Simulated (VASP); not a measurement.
# TiAu (P4mm) in VASP: further runs

Runs on TiAu. Level: PBEsol. Tasks: single point.

All numbers are computed with VASP 6.6.1; they aren't measurements. Logs are shortened: lines on timing, memory, paths and dates and some standing lists are left out, and cuts for length are marked.

**1. The cell of the first run**

It takes space group P4mm (No. 99, tetragonal). Conventional cell: a = 3.254 Å, b = 3.254 Å, c = 3.254 Å, α = 90.00°, β = 90.00°, γ = 90.00°. Ti (site symmetry 4mm) has 8 Au at 2.56 to 3.13 Å and 6 Ti at 3.25 Å within 3.4 Å. Within 3.4 Å of Au (site symmetry 4mm) lie 8 Ti at 2.56 to 3.13 Å and 6 Au at 3.25 Å.

**2. Single point, PBEsol**

The input, INCAR:

```
  PREC = Accurate
  ENCUT = 520
  EDIFF = 1E-6
  ISMEAR = 0
  SIGMA = 0.15
  LREAL = F
  LASPH = T
  NELM = 100
  ALGO = Fast
  ISIF = 2
  LWAVE = F
  LCHARG = F
  GGA = PS
  NBANDS = 18
```

The input, KPOINTS:

```
regular mesh
0
Gamma
  14 14 14
```

The input, POSCAR:

```
TiAu
1.0
    3.2540000000      0.0000000000      0.0000000000
    0.0000000000      3.2540000000      0.0000000000
    0.0000000000      0.0000000000      3.2540000000
Ti Au
1 1
Direct
    0.5000000000      0.5000000000      0.5000000000
    0.1536570375      0.0000000000      0.0000000000
```

Potentials or basis: VASP PAW PBE potentials, release 64 (Ti_sv, Au).

On the command line:

```bash
cat potpaw_PBE.64/Ti_sv/POTCAR potpaw_PBE.64/Au/POTCAR > POTCAR
mpirun -np 1 vasp_std > vasp.out
```

OUTCAR:

```text
PREC = Accurate
   ENCUT = 520
   EDIFF = 1E-6
   ISMEAR = 0
   LREAL = F
   LASPH = T
   NELM = 100
   ISIF = 2
   GGA = PS

 ion  position               nearest neighbor table
   1  0.500  0.500  0.500-   2 2.56   2 2.56   2 2.56   2 2.56   2 3.13   2 3.13   2 3.13   2 3.13

   2  0.154  0.000  0.000-   1 2.56   1 2.56   1 2.56   1 2.56   1 3.13   1 3.13   1 3.13   1 3.13

  LATTYP: Found a simple cubic cell.
 ALAT       =     3.2540000000

  Lattice vectors:

 A1 = (   3.2540000000,   0.0000000000,   0.0000000000)
 A2 = (   0.0000000000,   3.2540000000,   0.0000000000)
 A3 = (   0.0000000000,   0.0000000000,   3.2540000000)

Analysis of symmetry for initial positions (statically):
=====================================================================
 Subroutine PRICEL returns:
 Original cell was already a primitive cell.

 Routine SETGRP: Setting up the symmetry group for a
 simple cubic supercell.

 Subroutine GETGRP returns: Found  8 space group operations
 (whereof  8 operations were pure point group operations)
 out of a pool of 48 trial point group operations.

The static configuration has the point symmetry C_4v.

Analysis of symmetry for dynamics (positions and initial velocities):
=====================================================================
 Subroutine PRICEL returns:
 Original cell was already a primitive cell.

 Routine SETGRP: Setting up the symmetry group for a
 simple cubic supercell.

 Subroutine GETGRP returns: Found  8 space group operations
 (whereof  8 operations were pure point group operations)
 out of a pool of 48 trial point group operations.

The dynamic configuration has the point symmetry C_4v.

 Subroutine INISYM returns: Found  8 space group operations
 (whereof  8 operations are pure point group operations),
 and found     1 'primitive' translations

----------------------------------------------------------------------------------------

                                     Primitive cell

  volume of cell :      34.4550

  direct lattice vectors                    reciprocal lattice vectors
     3.254000000  0.000000000  0.000000000     0.307314075  0.000000000  0.000000000
     0.000000000  3.254000000  0.000000000     0.000000000  0.307314075  0.000000000
     0.000000000  0.000000000  3.254000000     0.000000000  0.000000000  0.307314075

  length of vectors
     3.254000000  3.254000000  3.254000000     0.307314075  0.307314075  0.307314075

  position of ions in fractional coordinates (direct lattice)
     0.500000000  0.500000000  0.500000000
     0.153657037  0.000000000  0.000000000

  ion indices of the primitive-cell ions
   primitive index   ion index
                 1           1
                 2           2

----------------------------------------------------------------------------------------

 KPOINTS: regular mesh

Automatic generation of k-mesh.
 Grid dimensions read from file:
 generate k-points for:   14   14   14

 Generating k-lattice:

  Cartesian coordinates                     Fractional coordinates (reciprocal lattice)
     0.021951005  0.000000000  0.000000000     0.071428571  0.000000000  0.000000000
     0.000000000  0.021951005  0.000000000     0.000000000  0.071428571  0.000000000
     0.000000000  0.000000000  0.021951005     0.000000000  0.000000000  0.071428571

  Length of vectors
     0.021951005  0.021951005  0.021951005

  Shift w.r.t. Gamma in fractional coordinates (k-lattice)
     0.000000000  0.000000000  0.000000000

 Subroutine IBZKPT returns following result:
 ===========================================

 Found    288 irreducible k-points:

 Following reciprocal coordinates:
            Coordinates               Weight
  0.000000  0.000000  0.000000      1.000000
  0.071429  0.000000  0.000000      2.000000
  0.000000  0.071429  0.000000      4.000000
  0.142857  0.000000  0.000000      2.000000
  0.000000  0.142857  0.000000      4.000000
  0.214286  0.000000  0.000000      2.000000
[... 16 lines left out ...]
  0.071429  0.000000  0.214286      8.000000
  0.285714  0.071429  0.000000      8.000000
 [... further k-points ...]
   k-points           NKPTS =    288   k-points in BZ     NKDIM =    288   number of bands    NBANDS=     18
   number of dos      NEDOS =    301   number of ions     NIONS =      2
   total plane-waves  NPLWV =  13824
   dimension x,y,z NGX =    24 NGY =   24 NGZ =   24
   dimension x,y,z NGXF=    48 NGYF=   48 NGZF=   48
   ions per type =               1   1
   NGX,Y,Z   is equivalent  to a cutoff of  12.26, 12.26, 12.26 a.u.
   NGXF,Y,Z  is equivalent  to a cutoff of  24.52, 24.52, 24.52 a.u.
 SYSTEM =  unknown system
   PREC   = accura    normal or accurate (medium, high low for compatibility)
   ISTART =      0    job   : 0-new  1-cont  2-samecut
   ICHARG =      2    charge: 1-file 2-atom 10-const
   ISPIN  =      1    spin polarized calculation?
   LNONCOLLINEAR =      F non collinear calculations
   LSORBIT =      F    spin-orbit coupling
   LASPH  =      T    aspherical Exc in radial PAW
   ENCUT  =  520.0 eV  38.22 Ry    6.18 a.u.   6.05  6.05  6.05*2*pi/ulx,y,z
   NELM   =    100;   NELMIN=  2; NELMDL= -5     # of ELM steps
   EDIFF  = 0.1E-05   stopping-criterion for ELM
   LREAL  =      F    real-space projection
   EDIFFG = 0.1E-04   stopping-criterion for IOM
   NSW    =      0    number of steps for IOM
   IBRION =     -1    ionic relax: 0-MD 1-quasi-New 2-CG
   NFREE  =      0    steps in history (QN), initial steepest desc. (CG)
   ISIF   =      2    stress and relaxation
   ISYM   =      2    0-nonsym 1-usesym 2-fastsym
   POTIM  = 0.5000    time-step for ionic-motion
   TEBEG  =    0.0;   TEEND  =   0.0 temperature during run
   PSTRESS=    0.0 pullay stress
   NELECT =      23.0000    total number of electrons
   NUPDOWN=      -1.0000    fix difference up-down
   EMIN   =  10.00;   EMAX   =-10.00  energy-range for DOS
   EFERMI =   0.00;   METHOD = LEGACY
   ISMEAR =     0;   SIGMA  =   0.15  broadening in eV -4-tet -1-fermi 0-gaus
   EFERMI_NEDOS =   21; number of points for ismear=-14 and -15
   IALGO  =     68    algorithm
   IMIX   =      4    mixing-type and parameters
     AMIX     =   0.40;   BMIX     =  1.00
     AMIX_MAG =   1.60;   BMIX_MAG =  1.00
  volume/ion in A,a.u.               =      17.23       116.26
  Fermi-wavevector in a.u.,A,eV,Ry     =   1.430759  2.703743 27.852106  2.047072
  Thomas-Fermi vector in A             =   2.550570
   LORBIT       =      0    0 simple, 1 ext, 2 COOP (PROOUT), +10 PAW based schemes
   GGA     = PS    functional components
   LHFCALC =     F    Hartree Fock is set to
   AEXX    =    0.0000 exact exchange contribution
   IVDW    =     0    specifies the selected vdW correction
   LEPSILON=     F    determine dielectric tensor
   LRPA    =     F    only Hartree local field effects (RPA)
 non-spin polarized calculation
 RMM-DIIS sequential band-by-band and
 Gauss-broadening in eV      SIGMA  =   0.15
  energy-cutoff  :      520.00
  volume of cell :       34.46
 maximum number of plane-waves:       952
   NGX = 13   NGY = 13   NGZ = 13

 number of electron      23.0000004 magnetization

 Free energy of the ion-electron system (eV)
  ---------------------------------------------------
  ext. energy  EPLUGINS =         0.00000000
  ---------------------------------------------------
  free energy    TOTEN  =       -12.59198488 eV

  energy without entropy =      -12.55822852  energy(sigma->0) =      -12.57510670

 E-fermi :   9.2414     XC(G=0): -12.2033

 val. band max:        9.2388891704   @ k =   0.0000   0.2857   0.0714
 cond. band min:       9.2425769924   @ k =   0.0714   0.5000   0.0714
 fundamental gap:      0.0036878220
 Fermi energy:         9.2413840302

 k-point     1 :       0.0000    0.0000    0.0000
  band No.  band energies     occupation
      1     -47.9515      2.00000
      2     -24.2903      2.00000
      3     -24.2903      2.00000
      4     -24.1660      2.00000
      5       0.5099      2.00000
      6       2.4141      2.00000
[... 10 lines left out ...]
     17      16.0011      0.00000
     18      17.7284      0.00000

 k-point     2 :       0.0714    0.0000    0.0000
  band No.  band energies     occupation
      1     -47.9510      2.00000
      2     -24.2899      2.00000
      3     -24.2899      2.00000
      4     -24.1725      2.00000
      5       0.5953      2.00000
      6       2.4344      2.00000
[... 10 lines left out ...]
     17      16.2181      0.00000
     18      16.9393      0.00000

 k-point     3 :       0.0000    0.0714    0.0000
  band No.  band energies     occupation
      1     -47.9509      2.00000
      2     -24.2973      2.00000
      3     -24.2902      2.00000
      4     -24.1653      2.00000
      5       0.6008      2.00000
      6       2.4643      2.00000
[... 10 lines left out ...]
     17      16.2603      0.00000
     18      17.8019      0.00000

 k-point     4 :       0.1429    0.0000    0.0000
  band No.  band energies     occupation
      1     -47.9495      2.00000
      2     -24.2888      2.00000
      3     -24.2888      2.00000
      4     -24.1905      2.00000
      5       0.8432      2.00000
      6       2.4922      2.00000
[... 10 lines left out ...]
     17      16.8174      0.00000
     18      16.8174      0.00000

 k-point     5 :       0.0000    0.1429    0.0000
  band No.  band energies     occupation
      1     -47.9493      2.00000
      2     -24.3167      2.00000
      3     -24.2899      2.00000
      4     -24.1633      2.00000
      5       0.8654      2.00000
      6       2.6055      2.00000
[... 10 lines left out ...]
     17      16.9501      0.00000
     18      18.0071      0.00000

 k-point     6 :       0.2143    0.0000    0.0000
  band No.  band energies     occupation
      1     -47.9473      2.00000
      2     -24.2871      2.00000
      3     -24.2871      2.00000
      4     -24.2164      2.00000
      5       1.2245      2.00000
      6       2.5786      2.00000
[... 10 lines left out ...]
     17      17.6947      0.00000
     18      17.6947      0.00000

 k-point     7 :       0.0000    0.2143    0.0000
  band No.  band energies     occupation
      1     -47.9468      2.00000
      2     -24.3446      2.00000
      3     -24.2894      2.00000
      4     -24.1605      2.00000
      5       1.2742      2.00000
      6       2.7973      2.00000
[... 10 lines left out ...]
     17      17.9183      0.00000
     18      18.3311      0.00000

 k-point     8 :       0.2857    0.0000    0.0000
  band No.  band energies     occupation
      1     -47.9449      2.00000
      2     -24.2853      2.00000
      3     -24.2853      2.00000
      4     -24.2450      2.00000
      5       1.6792      2.00000
      6       2.6789      2.00000
[... 10 lines left out ...]
     17      18.7534      0.00000
     18      18.7534      0.00000
[... 229 lines left out ...]
     17      16.4054      0.00000
     18      18.1114      0.00000

 k-point    20 :       0.0714    0.0000    0.1429
  band No.  band energies     occupation
      1     -47.9487      2.00000
      2     -24.3162      2.00000
      3     -24.2894      2.00000
      4     -24.1697      2.00000
      5       0.9476      2.00000
      6       2.6240      2.00000
[... 10 lines left out ...]
     17      17.1135      0.00000
     18      17.2368      0.00000

 k-point    21 :       0.2143    0.0714    0.0000
  band No.  band energies     occupation
      1     -47.9468      2.00000
      2     -24.2939      2.00000
      3     -24.2869      2.00000
      4     -24.2154      2.00000
      5       1.3072      2.00000
      6       2.6248      2.00000
[... 10 lines left out ...]
     17      17.1042      0.00000
     18      17.8558      0.00000

 k-point    22 :       0.0000    0.2143    0.0714
  band No.  band energies     occupation
      1     -47.9463      2.00000
      2     -24.3442      2.00000
      3     -24.2958      2.00000
      4     -24.1600      2.00000
      5       1.3557      2.00000
      6       2.8514      2.00000
[... 10 lines left out ...]
     17      17.3026      0.00000
     18      18.4627      0.00000

 k-point    23 :       0.0714    0.0000    0.2143
  band No.  band energies     occupation
      1     -47.9463      2.00000
      2     -24.3440      2.00000
      3     -24.2889      2.00000
      4     -24.1667      2.00000
      5       1.3505      2.00000
      6       2.8169      2.00000
[... 10 lines left out ...]
     17      17.5588      0.00000
     18      18.0455      0.00000

 k-point    24 :       0.2857    0.0714    0.0000
  band No.  band energies     occupation
      1     -47.9444      2.00000
      2     -24.2920      2.00000
      3     -24.2850      2.00000
      4     -24.2438      2.00000
      5       1.7531      2.00000
      6       2.7232      2.00000
[... 10 lines left out ...]
     17      18.0512      0.00000
     18      18.8794      0.00000

 [... further k-points ...]

------------------------ aborting loop because EDIFF is reached ----------------------------------------

  FORCE on cell =-STRESS in cart. coord.  units (eV):
  Direction    XX          YY          ZZ          XY          YZ          ZX
  --------------------------------------------------------------------------------------
  -------------------------------------------------------------------------------------
  Total        0.2085903      1.3501663      1.3501663     -0.0000000      0.0000000      0.0000000
  in kB        9.6995581     62.7834525     62.7834525     -0.0000000      0.0000000      0.0000000
  external PRESSURE =      45.0888210 kB  Pullay stress =       0.0000000 kB

 VOLUME and BASIS-vectors are now :
 -----------------------------------------------------------------------------
  energy-cutoff  :      520.00
  volume of cell :       34.46
      direct lattice vectors                 reciprocal lattice vectors
     3.254000000  0.000000000  0.000000000     0.307314075  0.000000000  0.000000000
     0.000000000  3.254000000  0.000000000     0.000000000  0.307314075  0.000000000
     0.000000000  0.000000000  3.254000000     0.000000000  0.000000000  0.307314075

 POSITION                                       TOTAL-FORCE (eV/Angst)
 -----------------------------------------------------------------------------------
      1.62700      1.62700      1.62700         1.746173      0.000000      0.000000
      0.50000      0.00000      0.00000        -1.746173      0.000000     -0.000000
 -----------------------------------------------------------------------------------
    total drift:                                0.002338      0.000000     -0.000000

  FREE ENERGIE OF THE ION-ELECTRON SYSTEM (eV)
  ---------------------------------------------------
  free  energy   TOTEN  =       -12.5919848848 eV

  energy  without entropy=      -12.5582285150  energy(sigma->0) =      -12.57510670
```

Run time: 3.5 min. Hardware: 1 thread of Intel Xeon 8259CL, shared host; peak memory 0.3 GiB.

What came out:

* Free energy: -12.5920 eV
* Pressure: 4.5 GPa
* Largest force: 1.746 eV/Å
* Band gap on the k mesh: zero (an odd number of electrons rules out a gap without spin polarisation)

Forces on the atoms (eV/Å):
```
Ti   1.746  0.000  0.000
Au  -1.746  0.000  0.000
```

Stress tensor (GPa, compression positive):
```
0.97 0.00 0.00
0.00 6.28 0.00
0.00 0.00 6.28
```

Caveat: the cell differs from its parent crystal (all Au atoms moved -0.500 Å, as atom 2 towards its neighbour atom 2 (Au) at 3.254 Å); the cell stands under pressure; the PAW data sets were made with another functional, which shifts forces and pressure a little; spin-orbit coupling is left out, which moves the levels of the heavy elements.

**3. Single point, PBEsol**

The input, INCAR:

```
SYSTEM = TiAu
ALGO = Fast ; EDIFF = 1E-6
ENCUT = 520 ; GGA = PS
ISIF = 2 ; ISMEAR = 0
LASPH = .TRUE. ; LCHARG = .TRUE.
LELF = .TRUE. ; LREAL = .FALSE.
LVHAR = .TRUE. ; LWAVE = .FALSE.
NBANDS = 18 ; NELM = 80
PREC = Accurate ; SIGMA = 0.15
```

The input, KPOINTS:

```
k-points
0
G
  14 14 14
  0 0 0
```

POSCAR, as its differences from that of step 2:

```diff
@@ -9,2 +9,2 @@
     0.5000000000      0.5000000000      0.5000000000
-    0.1536570375      0.0000000000      0.0000000000
+   -0.1152427781      0.0000000000      0.0000000000
```

Potentials or basis: VASP PAW PBE potentials, release 64 (Ti_sv, Au).

On the command line:

```bash
cat potpaw_PBE.64/Ti_sv/POTCAR potpaw_PBE.64/Au/POTCAR > POTCAR
mpirun -np 1 vasp_std > vasp.out
```

Run time: 3.8 min. Hardware: 1 thread of Intel Xeon 8259CL, shared host; peak memory 0.3 GiB.

Results (log left out):

* Free energy: -12.7641 eV
* Pressure: 0.3 GPa
* Largest force: 1.038 eV/Å
* Band gap on the k mesh: zero (an odd number of electrons rules out a gap without spin polarisation)

Forces on the atoms (eV/Å):
```
Ti  -1.038  0.000  0.000
Au   1.038  0.000  0.000
```

Stress tensor (GPa, compression positive):
```
-1.17  0.00  0.00
 0.00  0.98  0.00
 0.00  0.00  0.98
```

Levels at points of the mesh, in eV from the Fermi level:
```tsv
k point	band 10	band 11	band 12	band 13	band 14	band 15
(0.00, 0.00, 0.00)	-4.40	-0.23	0.45	1.80	1.80	2.10
(0.50, 0.00, 0.00)	-3.88	-2.51	-0.45	0.34	0.34	1.67
(0.00, 0.50, 0.00)	-3.82	-2.63	-0.28	0.48	0.78	1.76
(0.50, 0.50, 0.00)	-2.02	-0.57	-0.34	1.19	1.89	2.05
(0.00, 0.50, 0.50)	-2.51	-0.32	-0.32	0.46	1.51	1.51
(0.50, 0.50, 0.50)	-2.13	-1.78	-1.78	2.19	2.28	2.42
```

Caveat: the cell differs from its parent crystal (all Au atoms moved +0.375 Å, as atom 2 towards its neighbour atom 2 (Au) at 3.254 Å); the PAW data sets were made with another functional, which shifts forces and pressure a little; spin-orbit coupling is left out, which moves the levels of the heavy elements.

[end of part 1 of 2]
